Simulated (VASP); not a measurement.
# InRh (Pmmm) in VASP: further runs

InRh is run at these levels: PBEsol; tasks: single point.

All numbers are computed with VASP 6.6.1; they aren't measurements. Logs are shortened: lines on timing, memory, paths and dates and some standing lists are left out, and cuts for length are marked.

## Step 1: The cell of the first run

It takes space group Pmmm (No. 47, orthorhombic). The conventional cell has a = 3.076 Å, b = 3.196 Å, c = 3.316 Å, α = 90.00°, β = 90.00°, γ = 90.00°. Within 3.6 Å of In (site symmetry mmm) lie 8 Rh at 2.77 Å and 6 In at 3.08 to 3.32 Å. Within 3.6 Å of Rh (site symmetry mmm) lie 8 In at 2.77 Å and 6 Rh at 3.08 to 3.32 Å.

## Step 2: Single point, PBEsol (strain +0.0375 x Voigt [1, -1, 0, 0, 0, 0])

Input file INCAR:

```
PREC     = Accurate       # precision mode
ENCUT    = 520            # plane-wave cutoff, eV
EDIFF    = 1E-6           # SCF threshold, eV
ISMEAR   = 0              # smearing method
SIGMA    = 0.15           # smearing width, eV
LREAL    = False          # projectors in reciprocal space
LASPH    = True           # aspherical terms in the spheres
NELM     = 80             # most SCF steps
ALGO     = Fast           # electronic algorithm
ISIF     = 2              # what is computed and relaxed
LWAVE    = False          # write WAVECAR
LCHARG   = False          # write CHGCAR
GGA      = PS             # functional
NBANDS   = 21             # bands
```

Input file KPOINTS:

```
Automatic mesh
0
Gamma
  16 16 16
```

Input file POSCAR:

```
InRh
1.0
    3.3158500000      0.0000000000      0.0000000000
    0.0000000000      3.0761500000      0.0000000000
    0.0000000000      0.0000000000      3.1960000000
In Rh
1 1
Direct
    0.5000000000      0.5000000000      0.5000000000
    0.0000000000      0.0000000000      0.0000000000
```

Potentials or basis: VASP PAW PBE potentials, release 64 (In_d, Rh_pv).

On the command line:

```bash
cat potpaw_PBE.64/In_d/POTCAR potpaw_PBE.64/Rh_pv/POTCAR > POTCAR
mpirun -np 1 vasp_std > vasp.out
```

OUTCAR:

```text
PREC = Accurate
   ENCUT = 520
   EDIFF = 1E-6
   ISMEAR = 0
   LREAL = False
   LASPH = True
   NELM = 80
   ISIF = 2
   GGA = PS

 ion  position               nearest neighbor table
   1  0.500  0.500  0.500-   2 2.77   2 2.77   2 2.77   2 2.77   2 2.77   2 2.77   2 2.77   2 2.77

   2  0.000  0.000  0.000-   1 2.77   1 2.77   1 2.77   1 2.77   1 2.77   1 2.77   1 2.77   1 2.77

  LATTYP: Found a simple orthorhombic cell.
 ALAT       =     3.0761500000
 B/A-ratio  =     1.0389610390
 C/A-ratio  =     1.0779220779

  Lattice vectors:

 A1 = (   0.0000000000,   3.0761500000,   0.0000000000)
 A2 = (   0.0000000000,   0.0000000000,   3.1960000000)
 A3 = (   3.3158500000,   0.0000000000,   0.0000000000)

Analysis of symmetry for initial positions (statically):
=====================================================================
 Subroutine PRICEL returns:
 Original cell was already a primitive cell.

 Routine SETGRP: Setting up the symmetry group for a
 simple orthorhombic supercell.

 Subroutine GETGRP returns: Found  8 space group operations
 (whereof  8 operations were pure point group operations)
 out of a pool of  8 trial point group operations.

The static configuration has the point symmetry D_2h.

Analysis of symmetry for dynamics (positions and initial velocities):
=====================================================================
 Subroutine PRICEL returns:
 Original cell was already a primitive cell.

 Routine SETGRP: Setting up the symmetry group for a
 simple orthorhombic supercell.

 Subroutine GETGRP returns: Found  8 space group operations
 (whereof  8 operations were pure point group operations)
 out of a pool of  8 trial point group operations.

The dynamic configuration has the point symmetry D_2h.

 Subroutine INISYM returns: Found  8 space group operations
 (whereof  8 operations are pure point group operations),
 and found     1 'primitive' translations

----------------------------------------------------------------------------------------

                                     Primitive cell

  volume of cell :      32.5994

  direct lattice vectors                    reciprocal lattice vectors
     3.315850000  0.000000000  0.000000000     0.301581797  0.000000000  0.000000000
     0.000000000  3.076150000  0.000000000     0.000000000  0.325081677  0.000000000
     0.000000000  0.000000000  3.196000000     0.000000000  0.000000000  0.312891114

  length of vectors
     3.315850000  3.076150000  3.196000000     0.301581797  0.325081677  0.312891114

  position of ions in fractional coordinates (direct lattice)
     0.500000000  0.500000000  0.500000000
     0.000000000  0.000000000  0.000000000

  ion indices of the primitive-cell ions
   primitive index   ion index
                 1           1
                 2           2

----------------------------------------------------------------------------------------

 KPOINTS: Automatic mesh

Automatic generation of k-mesh.
 Grid dimensions read from file:
 generate k-points for:   16   16   16

 Generating k-lattice:

  Cartesian coordinates                     Fractional coordinates (reciprocal lattice)
     0.018848862  0.000000000  0.000000000     0.062500000  0.000000000  0.000000000
     0.000000000  0.020317605  0.000000000     0.000000000  0.062500000  0.000000000
     0.000000000  0.000000000  0.019555695     0.000000000  0.000000000  0.062500000

  Length of vectors
     0.018848862  0.020317605  0.019555695

  Shift w.r.t. Gamma in fractional coordinates (k-lattice)
     0.000000000  0.000000000  0.000000000

 Subroutine IBZKPT returns following result:
 ===========================================

 Found    729 irreducible k-points:

 Following reciprocal coordinates:
            Coordinates               Weight
  0.000000  0.000000  0.000000      1.000000
  0.062500  0.000000  0.000000      2.000000
  0.125000  0.000000  0.000000      2.000000
  0.187500  0.000000  0.000000      2.000000
  0.250000  0.000000  0.000000      2.000000
  0.312500  0.000000  0.000000      2.000000
[... 16 lines left out ...]
  0.250000  0.125000  0.000000      4.000000
  0.312500  0.125000  0.000000      4.000000
 [... further k-points ...]
   k-points           NKPTS =    729   k-points in BZ     NKDIM =    729   number of bands    NBANDS=     21
   number of dos      NEDOS =    301   number of ions     NIONS =      2
   total plane-waves  NPLWV =  16128
   dimension x,y,z NGX =    28 NGY =   24 NGZ =   24
   dimension x,y,z NGXF=    56 NGYF=   48 NGZF=   48
   ions per type =               1   1
   NGX,Y,Z   is equivalent  to a cutoff of  14.04, 12.97, 12.48 a.u.
   NGXF,Y,Z  is equivalent  to a cutoff of  28.08, 25.94, 24.97 a.u.
 SYSTEM =  unknown system
   PREC   = accura    normal or accurate (medium, high low for compatibility)
   ISTART =      0    job   : 0-new  1-cont  2-samecut
   ICHARG =      2    charge: 1-file 2-atom 10-const
   ISPIN  =      1    spin polarized calculation?
   LNONCOLLINEAR =      F non collinear calculations
   LSORBIT =      F    spin-orbit coupling
   LASPH  =      T    aspherical Exc in radial PAW
   ENCUT  =  520.0 eV  38.22 Ry    6.18 a.u.   6.17  5.72  5.94*2*pi/ulx,y,z
   NELM   =     80;   NELMIN=  2; NELMDL= -5     # of ELM steps
   EDIFF  = 0.1E-05   stopping-criterion for ELM
   LREAL  =      F    real-space projection
   EDIFFG = 0.1E-04   stopping-criterion for IOM
   NSW    =      0    number of steps for IOM
   IBRION =     -1    ionic relax: 0-MD 1-quasi-New 2-CG
   NFREE  =      0    steps in history (QN), initial steepest desc. (CG)
   ISIF   =      2    stress and relaxation
   ISYM   =      2    0-nonsym 1-usesym 2-fastsym
   POTIM  = 0.5000    time-step for ionic-motion
   TEBEG  =    0.0;   TEEND  =   0.0 temperature during run
   PSTRESS=    0.0 pullay stress
   NELECT =      28.0000    total number of electrons
   NUPDOWN=      -1.0000    fix difference up-down
   EMIN   =  10.00;   EMAX   =-10.00  energy-range for DOS
   EFERMI =   0.00;   METHOD = LEGACY
   ISMEAR =     0;   SIGMA  =   0.15  broadening in eV -4-tet -1-fermi 0-gaus
   EFERMI_NEDOS =   21; number of points for ismear=-14 and -15
   IALGO  =     68    algorithm
   IMIX   =      4    mixing-type and parameters
     AMIX     =   0.40;   BMIX     =  1.00
     AMIX_MAG =   1.60;   BMIX_MAG =  1.00
  volume/ion in A,a.u.               =      16.30       110.00
  Fermi-wavevector in a.u.,A,eV,Ry     =   1.556173  2.940740 32.948867  2.421673
  Thomas-Fermi vector in A             =   2.660007
   LORBIT       =      0    0 simple, 1 ext, 2 COOP (PROOUT), +10 PAW based schemes
   GGA     = PS    functional components
   LHFCALC =     F    Hartree Fock is set to
   AEXX    =    0.0000 exact exchange contribution
   IVDW    =     0    specifies the selected vdW correction
   LEPSILON=     F    determine dielectric tensor
   LRPA    =     F    only Hartree local field effects (RPA)
 non-spin polarized calculation
 RMM-DIIS sequential band-by-band and
 Gauss-broadening in eV      SIGMA  =   0.15
  energy-cutoff  :      520.00
  volume of cell :       32.60
 maximum number of plane-waves:       900
 NGX is ok and might be reduce to    28
   NGX = 13   NGY = 11   NGZ = 11

 number of electron      28.0000004 magnetization

 Free energy of the ion-electron system (eV)
  ---------------------------------------------------
  ext. energy  EPLUGINS =         0.00000000
  ---------------------------------------------------
  free energy    TOTEN  =       -11.97860624 eV

  energy without entropy =      -11.96941206  energy(sigma->0) =      -11.97400915

 E-fermi :  11.3660     XC(G=0): -12.9727

 val. band max:       11.3636522969   @ k =   0.3125   0.3125   0.4375
 cond. band min:      11.3819143876   @ k =   0.1250   0.5000   0.4375
 fundamental gap:      0.0182620906
 Fermi energy:        11.3660264549

 k-point     1 :       0.0000    0.0000    0.0000
  band No.  band energies     occupation
      1     -34.6240      2.00000
      2     -34.6034      2.00000
      3     -34.5732      2.00000
      4      -3.5490      2.00000
      5      -3.4214      2.00000
      6      -2.9884      2.00000
[... 13 lines left out ...]
     20      24.0606      0.00000
     21      26.8811      0.00000

 k-point     2 :       0.0625    0.0000    0.0000
  band No.  band energies     occupation
      1     -34.6239      2.00000
      2     -34.6052      2.00000
      3     -34.5731      2.00000
      4      -3.5458      2.00000
      5      -3.4093      2.00000
      6      -2.9911      2.00000
[... 13 lines left out ...]
     20      23.9991      0.00000
     21      26.9088      0.00000

 k-point     3 :       0.1250    0.0000    0.0000
  band No.  band energies     occupation
      1     -34.6236      2.00000
      2     -34.6101      2.00000
      3     -34.5728      2.00000
      4      -3.5371      2.00000
      5      -3.3743      2.00000
      6      -2.9987      2.00000
[... 13 lines left out ...]
     20      23.8496      0.00000
     21      26.9552      0.00000

 k-point     4 :       0.1875    0.0000    0.0000
  band No.  band energies     occupation
      1     -34.6231      2.00000
      2     -34.6176      2.00000
      3     -34.5724      2.00000
      4      -3.5248      2.00000
      5      -3.3213      2.00000
      6      -3.0100      2.00000
[... 13 lines left out ...]
     20      25.1031      0.00000
     21      27.0261      0.00000

 k-point     5 :       0.2500    0.0000    0.0000
  band No.  band energies     occupation
      1     -34.6263      2.00000
      2     -34.6226      2.00000
      3     -34.5718      2.00000
      4      -3.5109      2.00000
      5      -3.2582      2.00000
      6      -3.0233      2.00000
[... 13 lines left out ...]
     20      26.7901      0.00000
     21      26.8572      0.00000

 k-point     6 :       0.3125    0.0000    0.0000
  band No.  band energies     occupation
      1     -34.6350      2.00000
      2     -34.6221      2.00000
      3     -34.5713      2.00000
      4      -3.4974      2.00000
      5      -3.1950      2.00000
      6      -3.0366      2.00000
[... 13 lines left out ...]
     20      25.8961      0.00000
     21      26.5215      0.00000

 k-point     7 :       0.3750    0.0000    0.0000
  band No.  band energies     occupation
      1     -34.6424      2.00000
      2     -34.6216      2.00000
      3     -34.5709      2.00000
      4      -3.4861      2.00000
      5      -3.1413      2.00000
      6      -3.0478      2.00000
[... 13 lines left out ...]
     20      24.8004      0.00000
     21      25.6161      0.00000
[... 291 lines left out ...]
      1     -34.6227      2.00000
      2     -34.6039      2.00000
      3     -34.5881      2.00000
      4      -3.4696      2.00000
      5      -3.3869      2.00000
      6      -2.9884      2.00000
[... 13 lines left out ...]
     20      25.9257      0.00000
     21      27.1283      0.00000

 k-point    21 :       0.1250    0.1250    0.0000
  band No.  band energies     occupation
      1     -34.6224      2.00000
      2     -34.6089      2.00000
      3     -34.5878      2.00000
      4      -3.4632      2.00000
      5      -3.3502      2.00000
      6      -3.0004      2.00000
[... 13 lines left out ...]
     20      25.7365      0.00000
     21      26.9278      0.00000

 k-point    22 :       0.1875    0.1250    0.0000
  band No.  band energies     occupation
      1     -34.6219      2.00000
      2     -34.6162      2.00000
      3     -34.5873      2.00000
      4      -3.4538      2.00000
      5      -3.2953      2.00000
      6      -3.0180      2.00000
[... 13 lines left out ...]
     20      25.5701      0.00000
     21      26.5069      0.00000

 k-point    23 :       0.2500    0.1250    0.0000
  band No.  band energies     occupation
      1     -34.6248      2.00000
      2     -34.6213      2.00000
      3     -34.5867      2.00000
      4      -3.4427      2.00000
      5      -3.2306      2.00000
      6      -3.0385      2.00000
[... 13 lines left out ...]
     20      25.3999      0.00000
     21      26.9798      0.00000

 k-point    24 :       0.3125    0.1250    0.0000
  band No.  band energies     occupation
      1     -34.6335      2.00000
      2     -34.6208      2.00000
      3     -34.5861      2.00000
      4      -3.4315      2.00000
      5      -3.1660      2.00000
      6      -3.0586      2.00000
[... 13 lines left out ...]
     20      25.2842      0.00000
     21      26.1577      0.00000

 [... further k-points ...]
[... 5 lines left out ...]
  --------------------------------------------------------------------------------------
  -------------------------------------------------------------------------------------
  Total       -0.1064781      0.4369722     -0.5540113      0.0000000     -0.0000000      0.0000000
  in kB       -5.2331347     21.4760923    -27.2282713      0.0000000     -0.0000000      0.0000000
  external PRESSURE =      -3.6617712 kB  Pullay stress =       0.0000000 kB

 VOLUME and BASIS-vectors are now :
 -----------------------------------------------------------------------------
  energy-cutoff  :      520.00
  volume of cell :       32.60
      direct lattice vectors                 reciprocal lattice vectors
     3.315850000  0.000000000  0.000000000     0.301581797  0.000000000  0.000000000
     0.000000000  3.076150000  0.000000000     0.000000000  0.325081677  0.000000000
     0.000000000  0.000000000  3.196000000     0.000000000  0.000000000  0.312891114

 POSITION                                       TOTAL-FORCE (eV/Angst)
 -----------------------------------------------------------------------------------
      1.65793      1.53808      1.59800         0.000000      0.000000      0.000000
      0.00000      0.00000      0.00000         0.000000      0.000000      0.000000
 -----------------------------------------------------------------------------------
    total drift:                                0.000000      0.000000      0.000000

  FREE ENERGIE OF THE ION-ELECTRON SYSTEM (eV)
  ---------------------------------------------------
  free  energy   TOTEN  =       -11.9786062420 eV

  energy  without entropy=      -11.9694120630  energy(sigma->0) =      -11.97400915
```

Run time: 14 min. Hardware: 1 thread of Intel Xeon 8259CL, shared host; peak memory 0.55 GiB.

What came out:

| Quantity | Value |
| --- | --- |
| Free energy | -11.9786 eV |
| Pressure | -0.4 GPa |
| Band gap on the k mesh | zero (bands 14 and 15 overlap by 2.10 eV) |

Stress tensor (GPa, compression positive):
```
-0.52  0.00  0.00
 0.00  2.15  0.00
 0.00  0.00 -2.72
```

Levels at points of the mesh, in eV from the Fermi level:
| k point | band 12 | band 13 | band 14 | band 15 | band 16 | band 17 |
| --- | --- | --- | --- | --- | --- | --- |
| (0.00, 0.00, 0.00) | -1.24 | -1.08 | -0.99 | 3.61 | 4.63 | 5.78 |
| (0.50, 0.00, 0.00) | -2.55 | -2.20 | -1.10 | -0.30 | 10.31 | 10.51 |
| (0.00, 0.50, 0.00) | -2.82 | -2.54 | -1.36 | 0.62 | 9.92 | 10.46 |
| (0.50, 0.50, 0.00) | -2.02 | -1.78 | -1.63 | -0.42 | 3.03 | 3.81 |
| (0.00, 0.00, 0.50) | -2.85 | -2.22 | -1.19 | 0.12 | 9.75 | 10.10 |
| (0.50, 0.00, 0.50) | -2.36 | -1.55 | -1.47 | -0.58 | 2.81 | 3.32 |
| (0.00, 0.50, 0.50) | -1.95 | -1.88 | -1.80 | -0.28 | 3.21 | 4.17 |
| (0.50, 0.50, 0.50) | -0.50 | -0.21 | 0.39 | 4.37 | 4.39 | 4.42 |

Caveat: the cell differs from its parent crystal (strain +0.0375 x Voigt [1, -1, 0, 0, 0, 0]); the PAW data sets were made with another functional, which shifts forces and pressure a little; spin-orbit coupling is left out, which moves the levels of the heavy elements.

[end of part 1 of 2]
